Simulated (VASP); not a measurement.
## Al2Cu (Khatyrkite): molecular dynamics

How do the atoms of Al2Cu (Khatyrkite) move at these temperatures? The start is a cell from a database of measured crystal structures.

Calculated with VASP 6.6.1; PBEsol; plane waves and PAW (Cu, Al).

## Step 1: The structure

Symmetry: I4/mcm, No. 140, tetragonal system. The conventional cell has a = 6.067 Å, b = 6.067 Å, c = 4.877 Å, α = 90.00°, β = 90.00°, γ = 90.00°. Nearest to Cu lie 2 Cu at 2.44 Å and 8 Al at 2.59 Å. Nearest to Al lie 4 Cu at 2.59 Å and 1 Al at 2.71 Å. Farther neighbours are not listed.

Structure file:

```cif
data_structure
_symmetry_space_group_name_H-M 'P 1'
_symmetry_Int_Tables_number 1
_cell_length_a 4.9346
_cell_length_b 4.9346
_cell_length_c 4.9346
_cell_angle_alpha 104.134
_cell_angle_beta 104.134
_cell_angle_gamma 120.771
_cell_volume 89.76
loop_
_atom_site_label
_atom_site_type_symbol
_atom_site_fract_x
_atom_site_fract_y
_atom_site_fract_z
_atom_site_occupancy
Cu1 Cu 0.25000 0.25000 0.00000 1
Cu2 Cu 0.75000 0.75000 0.00000 1
Al3 Al 0.34190 0.15810 0.50000 1
Al4 Al 0.84190 0.34190 0.18380 1
Al5 Al 0.65810 0.84190 0.50000 1
Al6 Al 0.15810 0.65810 0.81620 1
```

## Step 2: Relax the host

The later steps need the crystal at this functional's own lattice; a raised cutoff keeps the stress reliable while the cell changes.

The input, INCAR:

```
SYSTEM = Al2Cu
PREC = Accurate
ENCUT = 390
EDIFF = 1E-06
NELM = 120
ISMEAR = 1
SIGMA = 0.15
LREAL = .FALSE.
ALGO = Normal
GGA = PS
NBANDS = 23
LASPH = .TRUE.
LORBIT = 11
LWAVE = .FALSE.
LCHARG = .FALSE.
KPAR = 4
IBRION = 2
NSW = 40
ISIF = 3
EDIFFG = -0.02
POTIM = 0.4
```

The input, POSCAR:

```
Al2Cu
1.0
   -3.0335000000      3.0335000000      2.4385000000
    3.0335000000     -3.0335000000      2.4385000000
    3.0335000000      3.0335000000     -2.4385000000
Cu Al
2 4
Direct
    0.2500000000      0.2500000000      0.0000000000
    0.7500000000      0.7500000000      0.0000000000
    0.3419000000      0.1581000000      0.5000000000
    0.8419000000      0.3419000000      0.1838000000
    0.6581000000      0.8419000000      0.5000000000
    0.1581000000      0.6581000000      0.8162000000
```

The input, KPOINTS:

```
Automatic mesh
0
Gamma
6 6 6
0 0 0
```

The projector-augmented-wave data sets are Cu and Al (PBE family, release 64).

On the command line:

```sh
$ mpirun -np 4 vasp_std
```

Log:

```text
[banner, memory and clock lines left out]
running    4 mpi-ranks, on    1 nodes
 distrk:  each k-point on    1 cores,    4 groups
 distr:  one band on    1 cores,    1 groups

 POSCAR found type information on POSCAR CuAl
 POSCAR found :  2 types and       6 ions
|                                                                             |
|               ----> ADVICE to this user running VASP <----                  |
|                                                                             |
|     You enforced a specific xc type in the INCAR file but a different       |
|     [... a line on the potential file left out ...]
|     I HOPE YOU KNOW WHAT YOU ARE DOING!                                     |
|                                                                             |

 LDA part: xc-table for (Slater+PW92), standard interpolation
 POSCAR, INCAR and KPOINTS ok, starting setup
 FFT: planning ... GRIDC
 FFT: planning ... GRID_SOFT
 FFT: planning ... GRID
 WAVECAR not read
 entering main loop
       N       E                     dE             d eps       ncg     rms          rms(c)
DAV:   1     0.164074816891E+03    0.16407E+03   -0.11504E+04  1380   0.132E+03
DAV:   2    -0.213190102168E+02   -0.18539E+03   -0.17657E+03  1380   0.285E+02
DAV:   3    -0.309550178434E+02   -0.96360E+01   -0.90332E+01  1968   0.842E+01
DAV:   4    -0.311724738633E+02   -0.21746E+00   -0.21723E+00  1966   0.110E+01
DAV:   5    -0.311763784501E+02   -0.39046E-02   -0.39041E-02  2014   0.137E+00    0.225E+01
DAV:   6    -0.374047730617E+02   -0.62284E+01   -0.15005E+02  1673   0.323E+02    0.191E+01
DAV:   7    -0.267205145033E+02    0.10684E+02   -0.36114E+01  1677   0.119E+02    0.518E+00
DAV:   8    -0.260645120018E+02    0.65600E+00   -0.34349E+00  2184   0.396E+01    0.105E+00
DAV:   9    -0.260384703182E+02    0.26042E-01   -0.26208E-01  2230   0.565E+00    0.571E-01
DAV:  10    -0.260469509719E+02   -0.84807E-02   -0.33090E-02  2201   0.423E+00    0.830E-01
DAV:  11    -0.260339131751E+02    0.13038E-01   -0.40464E-02  2104   0.551E+00    0.165E-01
DAV:  12    -0.260339665081E+02   -0.53333E-04   -0.41935E-03  2238   0.791E-01    0.763E-02
DAV:  13    -0.260339961328E+02   -0.29625E-04   -0.12074E-04  2117   0.112E-01    0.681E-02
DAV:  14    -0.260339303240E+02    0.65809E-04   -0.13608E-04  2013   0.325E-01    0.178E-02
DAV:  15    -0.260339269924E+02    0.33316E-05   -0.21679E-05  2170   0.726E-02    0.682E-03
DAV:  16    -0.260339265908E+02    0.40155E-06   -0.12231E-06   990   0.337E-02
   1 F= -.26033927E+02 E0= -.26032204E+02  d E =-.260339E+02
 curvature:   0.00 expect dE= 0.000E+00 dE for cont linesearch  0.000E+00
 trial: gam= 0.00000 g(F)=  0.119E-02 g(S)=  0.818E-01 ort = 0.000E+00 (trialstep = 0.100E+01)
 search vector abs. value=  0.830E-01
 bond charge predicted
       N       E                     dE             d eps       ncg     rms          rms(c)
DAV:   1    -0.270880979652E+02   -0.10542E+01   -0.11703E+01  1633   0.786E+01    0.923E+00
DAV:   2    -0.276811439721E+02   -0.59305E+00   -0.20635E+01  1758   0.125E+02    0.765E+00
DAV:   3    -0.260781044810E+02    0.16030E+01   -0.54821E+00  1731   0.669E+01    0.917E-01
DAV:   4    -0.261093697543E+02   -0.31265E-01   -0.78650E-01  2211   0.146E+01    0.159E+00
DAV:   5    -0.260737368319E+02    0.35633E-01   -0.13472E-01  2107   0.100E+01    0.172E-01
DAV:   6    -0.260743712268E+02   -0.63439E-03   -0.52050E-03  2136   0.958E-01    0.154E-01
DAV:   7    -0.260740528623E+02    0.31836E-03   -0.71269E-04  2223   0.735E-01    0.368E-02
DAV:   8    -0.260740311441E+02    0.21718E-04   -0.12357E-04  2225   0.149E-01    0.106E-02
DAV:   9    -0.260740292042E+02    0.19398E-05   -0.69288E-06  1831   0.510E-02    0.450E-03
DAV:  10    -0.260740288471E+02    0.35715E-06   -0.73641E-07   928   0.242E-02
   2 F= -.26074029E+02 E0= -.26072748E+02  d E =-.401023E-01
 trial-energy change:   -0.040102  1 .order   -0.039419   -0.082967    0.004130
 step:   0.9546(harm=  0.9526)  dis= 0.00229  next Energy=   -26.074123 (dE=-0.402E-01)
 bond charge predicted
       N       E                     dE             d eps       ncg     rms          rms(c)
DAV:   1    -0.260760467180E+02   -0.20175E-02   -0.24845E-02  1661   0.372E+00    0.366E-01
DAV:   2    -0.260761756752E+02   -0.12896E-03   -0.27367E-02  1781   0.475E+00    0.293E-01
DAV:   3    -0.260741904129E+02    0.19853E-02   -0.84852E-03  1786   0.271E+00    0.583E-02
DAV:   4    -0.260741493579E+02    0.41055E-04   -0.24562E-04  1746   0.126E-01    0.179E-02
DAV:   5    -0.260741420836E+02    0.72743E-05   -0.19018E-05  2181   0.102E-01    0.706E-03
DAV:   6    -0.260741410258E+02    0.10578E-05   -0.21624E-06  1170   0.392E-02    0.938E-04
DAV:   7    -0.260741413120E+02   -0.28619E-06   -0.24263E-06  1178   0.164E-02
   3 F= -.26074141E+02 E0= -.26072858E+02  d E =-.402147E-01
 curvature:  -0.48 expect dE=-0.128E-02 dE for cont linesearch -0.228E-05
 ZBRENT: interpolating
 opt :   0.9355  next Energy=   -26.074144 (dE=-0.402E-01)
 bond charge predicted
       N       E                     dE             d eps       ncg     rms          rms(c)
DAV:   1    -0.260744675744E+02   -0.32655E-03   -0.43670E-03  1647   0.156E+00    0.154E-01
DAV:   2    -0.260744919207E+02   -0.24346E-04   -0.48347E-03  1788   0.200E+00    0.123E-01
DAV:   3    -0.260741401372E+02    0.35178E-03   -0.14954E-03  1778   0.114E+00    0.242E-02
DAV:   4    -0.260741327989E+02    0.73383E-05   -0.45810E-05  1656   0.485E-02    0.825E-03
DAV:   5    -0.260741313186E+02    0.14803E-05   -0.38327E-06  1470   0.484E-02    0.317E-03
DAV:   6    -0.260741311661E+02    0.15249E-06   -0.81399E-07   926   0.165E-02
   4 F= -.26074131E+02 E0= -.26072846E+02  d E =-.402046E-01
 curvature:  -0.47 expect dE=-0.120E-02 dE for cont linesearch -0.168E-04
 ZBRENT: accuracy reached
 trial: gam= 0.00997 g(F)=  0.714E-03 g(S)=  0.183E-02 ort = 0.172E-02 (trialstep = 0.987E+00)
 search vector abs. value=  0.258E-02
 bond charge predicted
       N       E                     dE             d eps       ncg     rms          rms(c)
DAV:   1    -0.260782784470E+02   -0.41471E-02   -0.70200E-02  2149   0.256E+00    0.325E-01
DAV:   2    -0.260768965725E+02    0.13819E-02   -0.46257E-03  1778   0.175E+00    0.192E-01
DAV:   3    -0.260763878200E+02    0.50875E-03   -0.28088E-03  1929   0.149E+00    0.142E-01
DAV:   4    -0.260760255611E+02    0.36226E-03   -0.79842E-04  1996   0.654E-01    0.139E-02
DAV:   5    -0.260760255445E+02    0.16608E-07   -0.65288E-05  2196   0.110E-01    0.772E-03
DAV:   6    -0.260760250224E+02    0.52210E-06   -0.64093E-06  1486   0.611E-02
   5 F= -.26076025E+02 E0= -.26075053E+02  d E =-.189386E-02
 trial-energy change:   -0.001894  1 .order   -0.001905   -0.002527   -0.001284
 step:   2.1481(harm=  2.0075)  dis= 0.00404  next Energy=   -26.076761 (dE=-0.263E-02)
 bond charge predicted
       N       E                     dE             d eps       ncg     rms          rms(c)
DAV:   1    -0.260797633259E+02   -0.37378E-02   -0.96346E-02  2149   0.298E+00    0.380E-01
DAV:   2    -0.260778643978E+02    0.18989E-02   -0.62167E-03  1793   0.202E+00    0.224E-01
DAV:   3    -0.260771762226E+02    0.68818E-03   -0.38489E-03  1922   0.174E+00    0.167E-01
DAV:   4    -0.260766809633E+02    0.49526E-03   -0.11120E-03  1982   0.771E-01    0.167E-02
DAV:   5    -0.260766806096E+02    0.35367E-06   -0.92009E-05  2195   0.132E-01    0.932E-03
DAV:   6    -0.260766798156E+02    0.79399E-06   -0.96777E-06  1746   0.751E-02
   6 F= -.26076680E+02 E0= -.26076006E+02  d E =-.254865E-02
 curvature:  -0.99 expect dE=-0.572E-03 dE for cont linesearch -0.259E-05
 trial: gam= 0.25667 g(F)=  0.373E-03 g(S)=  0.201E-03 ort =-0.821E-04 (trialstep = 0.122E+01)
 search vector abs. value=  0.703E-03
 bond charge predicted
       N       E                     dE             d eps       ncg     rms          rms(c)
DAV:   1    -0.260772249109E+02   -0.54430E-03   -0.60651E-03  1979   0.730E-01    0.631E-02
DAV:   2    -0.260772217901E+02    0.31208E-05   -0.96826E-04  2139   0.819E-01    0.581E-02
DAV:   3    -0.260771594460E+02    0.62344E-04   -0.29211E-04  1857   0.495E-01    0.171E-02
DAV:   4    -0.260771547398E+02    0.47062E-05   -0.18934E-05  2166   0.497E-02    0.570E-03
DAV:   5    -0.260771544083E+02    0.33148E-06   -0.12824E-06   884   0.290E-02
   7 F= -.26077154E+02 E0= -.26076482E+02  d E =-.474593E-03
 trial-energy change:   -0.000475  1 .order   -0.000479   -0.000675   -0.000283
 step:   2.2222(harm=  2.0990)  dis= 0.00405  next Energy=   -26.077268 (dE=-0.588E-03)
 bond charge predicted
       N       E                     dE             d eps       ncg     rms          rms(c)
DAV:   1    -0.260773103766E+02   -0.15564E-03   -0.41273E-03  1994   0.623E-01    0.524E-02
DAV:   2    -0.260773086747E+02    0.17019E-05   -0.67109E-04  2153   0.684E-01    0.483E-02
DAV:   3    -0.260772654678E+02    0.43207E-04   -0.20122E-04  1850   0.411E-01    0.139E-02
DAV:   4    -0.260772623934E+02    0.30745E-05   -0.12757E-05  2144   0.402E-02    0.471E-03
DAV:   5    -0.260772621666E+02    0.22678E-06   -0.85207E-07   830   0.242E-02
   8 F= -.26077262E+02 E0= -.26076587E+02  d E =-.582351E-03
 curvature:  -1.31 expect dE=-0.107E-03 dE for cont linesearch -0.738E-06
 trial: gam= 0.09324 g(F)=  0.367E-06 g(S)=  0.815E-04 ort =-0.199E-04 (trialstep = 0.142E+01)
 search vector abs. value=  0.843E-04
 reached required accuracy - stopping structural energy minimisation
```

The job ended after 71 s (4 MPI ranks of AMD EPYC 7R43, shared host; peak memory 0.74 GiB; 4.7 min of CPU time).

The logs omit lines about the potential files and the build; timing stands in the text.

OUTCAR, selected parts (step 2):

```text
ion  position               nearest neighbor table
   1  0.250  0.250  0.000-   2 2.44   2 2.44   6 2.59   4 2.59   6 2.59   4 2.59   3 2.59   3 2.59
                             5 2.59   5 2.59
   2  0.750  0.750  0.000-   1 2.44   1 2.44   6 2.59   4 2.59   6 2.59   4 2.59   5 2.59   5 2.59
                             3 2.59   3 2.59
   3  0.342  0.158  0.500-   1 2.59   1 2.59   2 2.59   2 2.59   5 2.71   5 2.90   5 2.90   6 3.10
                             4 3.10   6 3.10   4 3.10   6 3.23   4 3.23   4 3.23   6 3.23
   4  0.842  0.342  0.184-   1 2.59   2 2.59   2 2.59   1 2.59   6 2.71   6 2.90   6 2.90   3 3.10
                             5 3.10   3 3.10   5 3.10   3 3.23   5 3.23   3 3.23   5 3.23
   5  0.658  0.842  0.500-   2 2.59   2 2.59   1 2.59   1 2.59   3 2.71   3 2.90   3 2.90   6 3.10
                             4 3.10   6 3.10   4 3.10   6 3.23   4 3.23   6 3.23   4 3.23
   6  0.158  0.658  0.816-   1 2.59   2 2.59   2 2.59   1 2.59   4 2.71   4 2.90   4 2.90   3 3.10
                             5 3.10   5 3.10   3 3.10   3 3.23   5 3.23   3 3.23   5 3.23

  LATTYP: Found a body centered tetragonal cell.
 ALAT       =     6.0670000000
 C/A-ratio  =     0.8038569309

 Subroutine GETGRP returns: Found 16 space group operations
 (whereof  8 operations were pure point group operations)

The static configuration has the point symmetry C_4h.
 The point group associated with its full space group is D_4h.

 Found     30 irreducible k-points:

   k-points           NKPTS =     30   k-points in BZ     NKDIM =     30   number of bands    NBANDS=     23

   dimension x,y,z NGX =    32 NGY =   32 NGZ =   32
   dimension x,y,z NGXF=    64 NGYF=   64 NGZF=   64

   ENCUT  =  390.0 eV  28.66 Ry    5.35 a.u.   7.95  7.95  7.95*2*pi/ulx,y,z

   NELECT =      34.0000    total number of electrons

 k-points in reciprocal lattice and weights: Automatic mesh
   0.00000000  0.00000000  0.00000000       0.005
   0.16666667 -0.00000000  0.00000000       0.037
   0.33333333 -0.00000000  0.00000000       0.037
   0.50000000 -0.00000000  0.00000000       0.019
   0.16666667  0.16666667  0.00000000       0.037
   0.33333333  0.16666667  0.00000000       0.074
   0.50000000  0.16666667  0.00000000       0.074
  -0.33333333  0.16666667 -0.00000000       0.074
  -0.16666667  0.16666667  0.00000000       0.019
[...]
-0.33333333 -0.33333333  0.33333333       0.009
   0.50000000  0.50000000  0.50000000       0.005

 average (electrostatic) potential at core
       1 -63.9552       2 -63.9552       3 -71.9250       4 -71.9250       5 -71.9250
       6 -71.9250

 E-fermi :   8.0803

 k-point     1 :       0.0000    0.0000    0.0000
  band No.  band energies     occupation
    ...
     15       6.6760      2.00000
     16       6.9055      2.00000
     17       6.9055      2.00000
     18       7.3563      2.00000
     19       7.9635      1.96876
     20       8.3014     -0.05756
     21       9.6565     -0.00000
     22       9.6565     -0.00000
     23       9.7487     -0.00000

 k-point     2 :       0.1667   -0.0000    0.0000
  band No.  band energies     occupation
    ...
     14       5.4429      2.00000
     15       6.1637      2.00000
     16       6.3607      2.00000
     17       7.2977      2.00000
     18       7.3836      2.00000
     19       8.3403     -0.03422
     20       9.6259     -0.00000
     21      10.6601     -0.00000
     22      10.7608     -0.00000
     23      11.9569      0.00000

 k-point     3 :       0.3333   -0.0000    0.0000
  band No.  band energies     occupation
    ...
     13       5.0479      2.00000
     14       5.3850      2.00000
     15       5.5197      2.00000
     16       5.7830      2.00000
     17       7.7740      2.01393
     18       8.8450     -0.00000
     19      10.0372     -0.00000
     20      10.8488     -0.00000
     21      10.9140     -0.00000
     22      13.1549      0.00000
    ...

  Total       -0.0480466     -0.0480466     -0.0897569      0.0000000      0.0000000      0.0000000
  in kB       -0.8869299     -0.8869299     -1.6568925      0.0000000      0.0000000      0.0000000
  external PRESSURE =      -1.1435841 kB  Pullay stress =       0.0000000 kB

  energy-cutoff  :      390.00
  volume of cell :       86.79
      direct lattice vectors                 reciprocal lattice vectors
    -2.984159456  2.984159456  2.436576229     0.000000000  0.167551368  0.205205975
     2.984159456 -2.984159456  2.436576229     0.167551368  0.000000000  0.205205975
     2.984159456  2.984159456 -2.436576229     0.167551368  0.167551368  0.000000000

 POSITION                                       TOTAL-FORCE (eV/Angst)
 -----------------------------------------------------------------------------------
      0.00000      0.00000      1.21829        -0.000000      0.000000      0.000000
      0.00000      0.00000      3.65486        -0.000000      0.000000      0.000000
      0.95388      2.03028     -0.00000        -0.001091      0.001091      0.000000
     -0.95388      2.03028      2.43658         0.001091      0.001091      0.000000
      2.03028      0.95388      2.43658         0.001091     -0.001091     -0.000000
      3.93804      0.95388     -0.00000        -0.001091     -0.001091     -0.000000
 -----------------------------------------------------------------------------------
    total drift:                               -0.000000     -0.000000     -0.000000

  FREE ENERGIE OF THE ION-ELECTRON SYSTEM (eV)
  ---------------------------------------------------
  free  energy   TOTEN  =       -26.0772621666 eV

  energy  without entropy=      -26.0752377904  energy(sigma->0) =      -26.07658737

 reached required accuracy - stopping structural energy minimisation

 total charge
# of ion       s       p       d       tot
------------------------------------------
    1        0.512   0.547   9.121  10.180
    2        0.512   0.547   9.121  10.180
    3        0.418   0.349   0.000   0.767
    4        0.418   0.349   0.000   0.767
    5        0.418   0.349   0.000   0.767
    6        0.418   0.349   0.000   0.767
--------------------------------------------------
tot          2.697   2.492  18.241  23.430

[... 3 further parts left out ...]
```

CONTCAR:

```
Al2Cu
   1.00000000000000
    -2.9841594563471872    2.9841594563471872    2.4365762289999844
     2.9841594563471872   -2.9841594563471872    2.4365762289999844
     2.9841594563471872    2.9841594563471872   -2.4365762289999844
  Cu              Al
     2     4
Direct
     0.2500000000000000    0.2500000000000000    0.0000000000000000
     0.7500000000000000    0.7500000000000000    0.0000000000000000
     0.3401758429818392    0.1598241570181607    0.5000000000000000
     0.8401758429818392    0.3401758429818392    0.1803516859636713
     0.6598241570181608    0.8401758429818392    0.5000000000000000
     0.1598241570181607    0.6598241570181608    0.8196483140363288
```

The k-mesh is coarse for a metal. The PAW data sets were made with PBE, which is usual practice but a small mismatch for other functionals. The run keeps the 16 symmetry operations of its start, so it cannot find a distortion of lower symmetry.

Step by step:

| step | energy less that of the first step (eV) | largest force (eV/Å) | pressure (GPa) | volume (Å³) |
| --- | --- | --- | --- | --- |
| 1 | 0.0000 | 0.0878 | -3.53 | 89.76 |
| 2 | -0.0401 | 0.0661 | 0.39 | 86.37 |
| 3 | -0.0402 | 0.0675 | 0.23 | 86.52 |
| 4 | -0.0402 | 0.0680 | 0.12 | 86.59 |
| 5 | -0.0421 | 0.0597 | 0.09 | 86.66 |
| 6 | -0.0428 | 0.0492 | 0.00 | 86.75 |
| 7 | -0.0432 | 0.0211 | -0.11 | 86.77 |
| 8 | -0.0433 | 0.0015 | -0.11 | 86.79 |

| conventional cell, symmetrised | before | after | change |
| --- | --- | --- | --- |
| a (Å) | 6.067 | 5.968 | -1.6 % |
| b (Å) | 6.067 | 5.968 | -1.6 % |
| c (Å) | 4.877 | 4.873 | -0.1 % |
| volume (Å³/atom) | 14.96 | 14.47 | -3.3 % |

The atoms that moved most (Å, as changes of fractional coordinates times the final cell):

| atom | dx | dy | dz | length |
| --- | --- | --- | --- | --- |
| Al3 | 0.010 | -0.010 | 0.000 | 0.015 |
| Al5 | -0.010 | 0.010 | 0.000 | 0.015 |
| Al6 | 0.010 | 0.010 | 0.000 | 0.015 |
| Al4 | -0.010 | -0.010 | 0.000 | 0.015 |

The relaxed structure:

```cif
data_structure
_symmetry_space_group_name_H-M 'P 1'
_symmetry_Int_Tables_number 1
_cell_length_a 4.8731
_cell_length_b 4.8731
_cell_length_c 4.8731
_cell_angle_alpha 104.478
_cell_angle_beta 104.478
_cell_angle_gamma 120.000
_cell_volume 86.79
loop_
_atom_site_label
_atom_site_type_symbol
_atom_site_fract_x
_atom_site_fract_y
_atom_site_fract_z
_atom_site_occupancy
Cu1 Cu 0.25000 0.25000 0.00000 1
Cu2 Cu 0.75000 0.75000 0.00000 1
Al3 Al 0.34018 0.15982 0.50000 1
Al4 Al 0.84018 0.34018 0.18035 1
Al5 Al 0.65982 0.84018 0.50000 1
Al6 Al 0.15982 0.65982 0.81965 1
```

This step gave:

```
electronic cycles                               : 61
electrons                                       : 34
free energy (TOTEN)                             : -26.08 eV
energy at zero smearing                         : -26.08 eV
Fermi energy                                    : 8.080 eV
labelled metallic, from the levels on this mesh : yes
```

The run ended after 8 ionic steps, 0.043 eV below its first step, once forces and stress met EDIFFG = -0.02.

[end of part 1 of 3]

[Lines on the potential files, build, host, timing and source positions are cut from VASP's logs without a mark.]

[Logs are printed without paths, hosts, clocks, repeated set-up lines and the standing remarks that a program may print on its own settings, such as how far it seeks lower states.]

[Hosts, paths, dates, database ids (printed as entryN), source tags and the programs' standing remarks are cut or masked in the printed files.]

[Runs that stopped without an error message from VASP are left out.]
